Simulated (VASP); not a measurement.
# PdPt (R-3m) in VASP: a series of runs

Runs on PdPt. Level: PBEsol. Tasks: single point.

Program: VASP 6.6.1. These are calculated values, not measurements. Logs are shortened: lines on timing, memory, paths and dates and some standing lists are left out, and cuts for length are marked.

## Step 1: The cell of the first run

The structure is trigonal, space group R-3m (No. 166). The conventional cell has a = 2.647 Å, b = 2.647 Å, c = 12.967 Å, α = 90.00°, β = 90.00°, γ = 120.00°. Pd (site symmetry -3m) has 6 Pd at 2.65 Å and 6 Pt at 2.65 Å within 3.5 Å. Pt (site symmetry -3m) has 6 Pt at 2.65 Å and 6 Pd at 2.65 Å within 3.5 Å.

## Step 2: Single point, PBEsol

INCAR

```
SYSTEM = PdPt
PREC = Accurate ; ENCUT = 520
EDIFF = 1E-6 ; ISMEAR = -1
SIGMA = 0.05 ; LREAL = .FALSE.
LASPH = .TRUE. ; NELM = 80
ALGO = Normal ; ISIF = 2
LWAVE = .FALSE. ; LCHARG = .TRUE.
GGA = PS ; LELF = .TRUE.
LVHAR = .TRUE. ; NBANDS = 17
```

KPOINTS

```
regular mesh
0
G
  13 13 13
  0 0 0
```

POSCAR

```
PdPt
1.0
    1.3233435494      0.7640327545      4.3222370102
   -1.3233435494      0.7640327545      4.3222370102
    0.0000000000     -1.5280655089      4.3222370102
Pd Pt
1 1
Direct
    0.0000000000      0.0000000000      0.0000000000
    0.5000000000      0.5000000000      0.5000000000
```

Potentials or basis: VASP PAW PBE potentials, release 64 (Pd, Pt).

Launch:

```console
$ cat potpaw_PBE.64/Pd/POTCAR potpaw_PBE.64/Pt/POTCAR > POTCAR
$ mpirun -np 1 vasp_std > vasp.out
```

OUTCAR:

```text
SYSTEM = PdPt
   PREC = Accurate
   ENCUT = 520
   EDIFF = 1E-6
   ISMEAR = -1
   LREAL = .FALSE.
   LASPH = .TRUE.
   NELM = 80
   ISIF = 2
   GGA = PS

 ion  position               nearest neighbor table
   1  0.000  0.000  0.000-   2 2.65   2 2.65   2 2.65   2 2.65   2 2.65   2 2.65
   2  0.500  0.500  0.500-   1 2.65   1 2.65   1 2.65   1 2.65   1 2.65   1 2.65

  LATTYP: Found a trigonal (rhomboedric) cell.
 ALAT       =     4.5843993033
 COS(alpha) =     0.8333480770

  Lattice vectors:

 A1 = (   1.3233435494,   0.7640327545,   4.3222370102)
 A2 = (  -1.3233435494,   0.7640327545,   4.3222370102)
 A3 = (   0.0000000000,  -1.5280655089,   4.3222370102)

Analysis of symmetry for initial positions (statically):
=====================================================================
 Subroutine PRICEL returns:
 Original cell was already a primitive cell.

 Routine SETGRP: Setting up the symmetry group for a
 trigonal (rhombohedral) supercell.

 Subroutine GETGRP returns: Found 12 space group operations
 (whereof 12 operations were pure point group operations)
 out of a pool of 12 trial point group operations.

The static configuration has the point symmetry D_3d.

Analysis of symmetry for dynamics (positions and initial velocities):
=====================================================================
 Subroutine PRICEL returns:
 Original cell was already a primitive cell.

 Routine SETGRP: Setting up the symmetry group for a
 trigonal (rhombohedral) supercell.

 Subroutine GETGRP returns: Found 12 space group operations
 (whereof 12 operations were pure point group operations)
 out of a pool of 12 trial point group operations.

The dynamic configuration has the point symmetry D_3d.

 Subroutine INISYM returns: Found 12 space group operations
 (whereof 12 operations are pure point group operations),
 and found     1 'primitive' translations

----------------------------------------------------------------------------------------

                                     Primitive cell

  volume of cell :      26.2207

  direct lattice vectors                    reciprocal lattice vectors
     1.323343549  0.764032754  4.322237010     0.377830836  0.218140735  0.077120559
    -1.323343549  0.764032754  4.322237010    -0.377830836  0.218140735  0.077120559
     0.000000000 -1.528065509  4.322237010     0.000000000 -0.436281470  0.077120559

  length of vectors
     4.584399303  4.584399303  4.584399303     0.443045259  0.443045259  0.443045259

  position of ions in fractional coordinates (direct lattice)
     0.000000000  0.000000000  0.000000000
     0.500000000  0.500000000  0.500000000

  ion indices of the primitive-cell ions
   primitive index   ion index
                 1           1
                 2           2

----------------------------------------------------------------------------------------

 KPOINTS: regular mesh

Automatic generation of k-mesh.
 Grid dimensions read from file:
 generate k-points for:   13   13   13

 Generating k-lattice:

  Cartesian coordinates                     Fractional coordinates (reciprocal lattice)
     0.029063910  0.016780057  0.005932351     0.076923077  0.000000000 -0.000000000
    -0.029063910  0.016780057  0.005932351     0.000000000  0.076923077 -0.000000000
     0.000000000 -0.033560113  0.005932351     0.000000000  0.000000000  0.076923077

  Length of vectors
     0.034080405  0.034080405  0.034080405

  Shift w.r.t. Gamma in fractional coordinates (k-lattice)
     0.000000000  0.000000000  0.000000000

 Subroutine IBZKPT returns following result:
 ===========================================

 Found    231 irreducible k-points:

 Following reciprocal coordinates:
            Coordinates               Weight
  0.000000  0.000000  0.000000      1.000000
  0.076923  0.000000 -0.000000      6.000000
  0.153846  0.000000  0.000000      6.000000
  0.230769 -0.000000  0.000000      6.000000
  0.307692  0.000000  0.000000      6.000000
  0.384615  0.000000  0.000000      6.000000
[... 16 lines left out ...]
  0.384615  0.153846  0.000000     12.000000
  0.461538  0.153846  0.000000     12.000000
 [... further k-points ...]
   k-points           NKPTS =    231   k-points in BZ     NKDIM =    231   number of bands    NBANDS=     17
   number of dos      NEDOS =    301   number of ions     NIONS =      2
   total plane-waves  NPLWV =  46656
   dimension x,y,z NGX =    36 NGY =   36 NGZ =   36
   dimension x,y,z NGXF=    72 NGYF=   72 NGZF=   72
   ions per type =               1   1
   NGX,Y,Z   is equivalent  to a cutoff of  13.05, 13.05, 13.05 a.u.
   NGXF,Y,Z  is equivalent  to a cutoff of  26.11, 26.11, 26.11 a.u.
 SYSTEM =  PdPt
   PREC   = accura    normal or accurate (medium, high low for compatibility)
   ISTART =      0    job   : 0-new  1-cont  2-samecut
   ICHARG =      2    charge: 1-file 2-atom 10-const
   ISPIN  =      1    spin polarized calculation?
   LNONCOLLINEAR =      F non collinear calculations
   LSORBIT =      F    spin-orbit coupling
   LASPH  =      T    aspherical Exc in radial PAW
   ENCUT  =  520.0 eV  38.22 Ry    6.18 a.u.   8.52  8.52  8.52*2*pi/ulx,y,z
   NELM   =     80;   NELMIN=  2; NELMDL= -5     # of ELM steps
   EDIFF  = 0.1E-05   stopping-criterion for ELM
   LREAL  =      F    real-space projection
[... 7 lines left out ...]
   TEBEG  =    0.0;   TEEND  =   0.0 temperature during run
   PSTRESS=    0.0 pullay stress
   NELECT =      20.0000    total number of electrons
   NUPDOWN=      -1.0000    fix difference up-down
   EMIN   =  10.00;   EMAX   =-10.00  energy-range for DOS
   EFERMI =   0.00;   METHOD = LEGACY
   ISMEAR =    -1;   SIGMA  =   0.05  broadening in eV -4-tet -1-fermi 0-gaus
   EFERMI_NEDOS =   21; number of points for ismear=-14 and -15
   IALGO  =     38    algorithm
   IMIX   =      4    mixing-type and parameters
     AMIX     =   0.40;   BMIX     =  1.00
     AMIX_MAG =   1.60;   BMIX_MAG =  1.00
  volume/ion in A,a.u.               =      13.11        88.47
  Fermi-wavevector in a.u.,A,eV,Ry     =   1.495788  2.826629 30.441424  2.237382
  Thomas-Fermi vector in A             =   2.607888
   LORBIT       =      0    0 simple, 1 ext, 2 COOP (PROOUT), +10 PAW based schemes
   GGA     = PS    functional components
   LHFCALC =     F    Hartree Fock is set to
   AEXX    =    0.0000 exact exchange contribution
   IVDW    =     0    specifies the selected vdW correction
   LEPSILON=     F    determine dielectric tensor
   LRPA    =     F    only Hartree local field effects (RPA)
 non-spin polarized calculation
  energy-cutoff  :      520.00
  volume of cell :       26.22
 maximum number of plane-waves:       722
 NGX is ok and might be reduce to    36
   NGX = 17   NGY = 17   NGZ = 17

 number of electron      20.0000000 magnetization

 Free energy of the ion-electron system (eV)
  ---------------------------------------------------
  ext. energy  EPLUGINS =         0.00000000
  ---------------------------------------------------
  free energy    TOTEN  =       -12.65638699 eV

  energy without entropy =      -12.63105147  energy(sigma->0) =      -12.64371923

 E-fermi :  12.8719     XC(G=0): -14.3053

 val. band max:       12.8716943912   @ k =  -0.3846  -0.3846   0.0769
 cond. band min:      12.8721827472   @ k =  -0.1538  -0.3077   0.0769
 fundamental gap:      0.0004883560
 Fermi energy:        12.8719493627

 k-point     1 :       0.0000    0.0000    0.0000
  band No.  band energies     occupation
      1       2.4453      2.00000
      2       5.4440      2.00000
      3       8.4309      2.00000
      4       8.4309      2.00000
      5       8.8510      2.00000
      6       9.0432      2.00000
[... 9 lines left out ...]
     16      33.7299      0.00000
     17      33.7299      0.00000

 k-point     2 :       0.0769    0.0000   -0.0000
  band No.  band energies     occupation
      1       2.6931      2.00000
      2       5.6283      2.00000
      3       8.2745      2.00000
      4       8.5994      2.00000
      5       8.8727      2.00000
      6       8.9717      2.00000
[... 9 lines left out ...]
     16      32.9253      0.00000
     17      33.2794      0.00000

 k-point     3 :       0.1538    0.0000    0.0000
  band No.  band energies     occupation
      1       3.3932      2.00000
      2       6.1268      2.00000
      3       7.8964      2.00000
      4       8.4885      2.00000
      5       9.0527      2.00000
      6       9.2346      2.00000
[... 9 lines left out ...]
     16      31.3909      0.00000
     17      31.6269      0.00000

 k-point     4 :       0.2308   -0.0000    0.0000
  band No.  band energies     occupation
      1       4.3829      2.00000
      2       6.6716      2.00000
      3       7.6302      2.00000
      4       7.9762      2.00000
      5       9.1452      2.00000
      6       9.4422      2.00000
[... 9 lines left out ...]
     16      30.9367      0.00000
     17      31.8326      0.00000

 k-point     5 :       0.3077    0.0000    0.0000
  band No.  band energies     occupation
      1       5.2477      2.00000
      2       6.8203      2.00000
      3       7.5060      2.00000
      4       7.7953      2.00000
      5       8.8479      2.00000
      6       9.1186      2.00000
[... 9 lines left out ...]
     16      31.1553      0.00000
     17      31.6547      0.00000

 k-point     6 :       0.3846    0.0000    0.0000
  band No.  band energies     occupation
      1       5.4823      2.00000
      2       6.9555      2.00000
      3       7.2153      2.00000
      4       7.7692      2.00000
      5       8.8646      2.00000
      6       9.2146      2.00000
[... 9 lines left out ...]
     16      30.4072      0.00000
     17      30.4360      0.00000

 k-point     7 :       0.4615    0.0000    0.0000
  band No.  band energies     occupation
      1       5.4317      2.00000
      2       6.9598      2.00000
      3       7.0470      2.00000
      4       7.7204      2.00000
      5       9.0492      2.00000
      6       9.3893      2.00000
[... 9 lines left out ...]
     16      29.4654      0.00000
     17      29.5693      0.00000

 k-point     8 :       0.0769    0.0769   -0.0000
  band No.  band energies     occupation
      1       2.7100      2.00000
      2       5.6325      2.00000
      3       8.2793      2.00000
      4       8.6052      2.00000
      5       8.8726      2.00000
      6       8.9788      2.00000
[... 9 lines left out ...]
     16      32.7792      0.00000
     17      33.4972      0.00000
[... 203 lines left out ...]
      1       3.1500      2.00000
      2       5.9614      2.00000
      3       7.9901      2.00000
      4       8.6471      2.00000
      5       8.9029      2.00000
      6       9.1128      2.00000
[... 9 lines left out ...]
     16      31.7132      0.00000
     17      31.9508      0.00000

 k-point    20 :       0.1538    0.1538    0.0000
  band No.  band energies     occupation
      1       3.4414      2.00000
      2       6.0929      2.00000
      3       7.9336      2.00000
      4       8.5505      2.00000
      5       9.0215      2.00000
      6       9.1705      2.00000
[... 9 lines left out ...]
     16      30.5933      0.00000
     17      32.4223      0.00000

 k-point    21 :       0.2308    0.1538   -0.0000
  band No.  band energies     occupation
      1       4.0837      2.00000
      2       6.4558      2.00000
      3       7.6528      2.00000
      4       8.1949      2.00000
      5       9.1873      2.00000
      6       9.2596      2.00000
[... 9 lines left out ...]
     16      30.1703      0.00000
     17      30.4617      0.00000

 k-point    22 :       0.3077    0.1538    0.0000
  band No.  band energies     occupation
      1       5.0266      2.00000
      2       6.9890      2.00000
      3       7.3029      2.00000
      4       7.7123      2.00000
      5       8.6500      2.00000
      6       9.1724      2.00000
[... 9 lines left out ...]
     16      29.1439      0.00000
     17      30.9870      0.00000

 k-point    23 :       0.3846    0.1538    0.0000
  band No.  band energies     occupation
      1       6.0244      2.00000
      2       6.9425      2.00000
      3       7.2345      2.00000
      4       7.7525      2.00000
      5       8.2225      2.00000
      6       8.7378      2.00000
[... 9 lines left out ...]
     16      28.6585      0.00000
     17      30.0224      0.00000

 k-point    24 :       0.4615    0.1538    0.0000
  band No.  band energies     occupation
      1       6.3908      2.00000
      2       6.9258      2.00000
      3       7.2016      2.00000
      4       7.7689      2.00000
      5       8.3340      2.00000
      6       8.5100      2.00000
[... 9 lines left out ...]
     16      27.9769      0.00000
     17      28.1155      0.00000

 [... further k-points ...]
[... 5 lines left out ...]
  --------------------------------------------------------------------------------------
  -------------------------------------------------------------------------------------
  Total        6.4848590      6.4848590      6.4735849      0.0000000      0.0000000      0.0000000
  in kB      396.2476618    396.2476618    395.5587725      0.0000000      0.0000000      0.0000000
  external PRESSURE =     396.0180320 kB  Pullay stress =       0.0000000 kB

 VOLUME and BASIS-vectors are now :
 -----------------------------------------------------------------------------
  energy-cutoff  :      520.00
  volume of cell :       26.22
      direct lattice vectors                 reciprocal lattice vectors
     1.323343549  0.764032754  4.322237010     0.377830836  0.218140735  0.077120559
    -1.323343549  0.764032754  4.322237010    -0.377830836  0.218140735  0.077120559
     0.000000000 -1.528065509  4.322237010     0.000000000 -0.436281470  0.077120559

 POSITION                                       TOTAL-FORCE (eV/Angst)
 -----------------------------------------------------------------------------------
      0.00000      0.00000      0.00000         0.000000     -0.000000      0.000000
      0.00000      0.00000      6.48336        -0.000000      0.000000     -0.000000
 -----------------------------------------------------------------------------------
    total drift:                                0.000000     -0.000000      0.000000

  FREE ENERGIE OF THE ION-ELECTRON SYSTEM (eV)
  ---------------------------------------------------
  free  energy   TOTEN  =       -12.6563869919 eV

  energy  without entropy=      -12.6310514682  energy(sigma->0) =      -12.64371923
```

Wall time 2.1 min (1 thread of Intel Xeon Platinum 8488C (Sapphire Rapids), shared host); peak memory 0.29 GiB.

Results:

| Item | Value |
| --- | --- |
| Free energy | -12.6564 eV |
| Pressure | 39.6 GPa |
| Band gap on the k mesh | zero (band 10 reaches 13.36 eV, above the bottom of band 11 at 11.49 eV) |

Caveat: the PAW data sets were made with another functional, which shifts forces and pressure a little; spin-orbit coupling is left out, which moves the levels of the heavy elements.

## Step 3: Single point, PBEsol

This run uses another cell than the first one, of 13.43 Å³/atom, 1.024 times its volume.

INCAR

```
SYSTEM = PdPt
ALGO = Normal
EDIFF = 1E-6
ENCUT = 520
GGA = PS
ISIF = 2
ISMEAR = -1
LASPH = .True.
LCHARG = .False.
LREAL = .False.
LWAVE = .False.
NBANDS = 17
NELM = 100
PREC = Accurate
SIGMA = 0.05
```

KPOINTS

```
k-points
0
Gamma
  13 13 13
  0 0 0
```

POSCAR

```
PdPt
1.0
    1.3335557649      0.7699287798      4.3585237223
   -1.3335557649      0.7699287798      4.3585237223
    0.0000000000     -1.5398575597      4.3585237223
Pd Pt
1 1
Direct
    0.0000000000      0.0000000000      0.0000000000
    0.5000000000      0.5000000000      0.5000000000
```

Potentials or basis: VASP PAW PBE potentials, release 64 (Pd, Pt).

Launch:

```console
$ cat potpaw_PBE.64/Pd/POTCAR potpaw_PBE.64/Pt/POTCAR > POTCAR
$ mpirun -np 1 vasp_std > vasp.out
```

Run time: 1.9 min. Hardware: 1 thread of Intel Xeon Platinum 8488C (Sapphire Rapids), shared host; peak memory 0.29 GiB.

It converged, with:

```
Free energy            : -12.7925 eV
Pressure               : 29.5 GPa
Band gap on the k mesh : zero (band 10 reaches 12.85 eV, above the bottom of band 11 at 11.06 eV)
```

Levels at points of the mesh, in eV from the Fermi level:
```
           k point  band 7  band 8  band 9  band 10  band 11  band 12  band 13  band 14
(0.00, 0.00, 0.00)   -3.68   -1.67   -1.67    -0.16     0.04     0.04     7.51    14.75
```

Caveat: the PAW data sets were made with another functional, which shifts forces and pressure a little; spin-orbit coupling is left out, which moves the levels of the heavy elements.
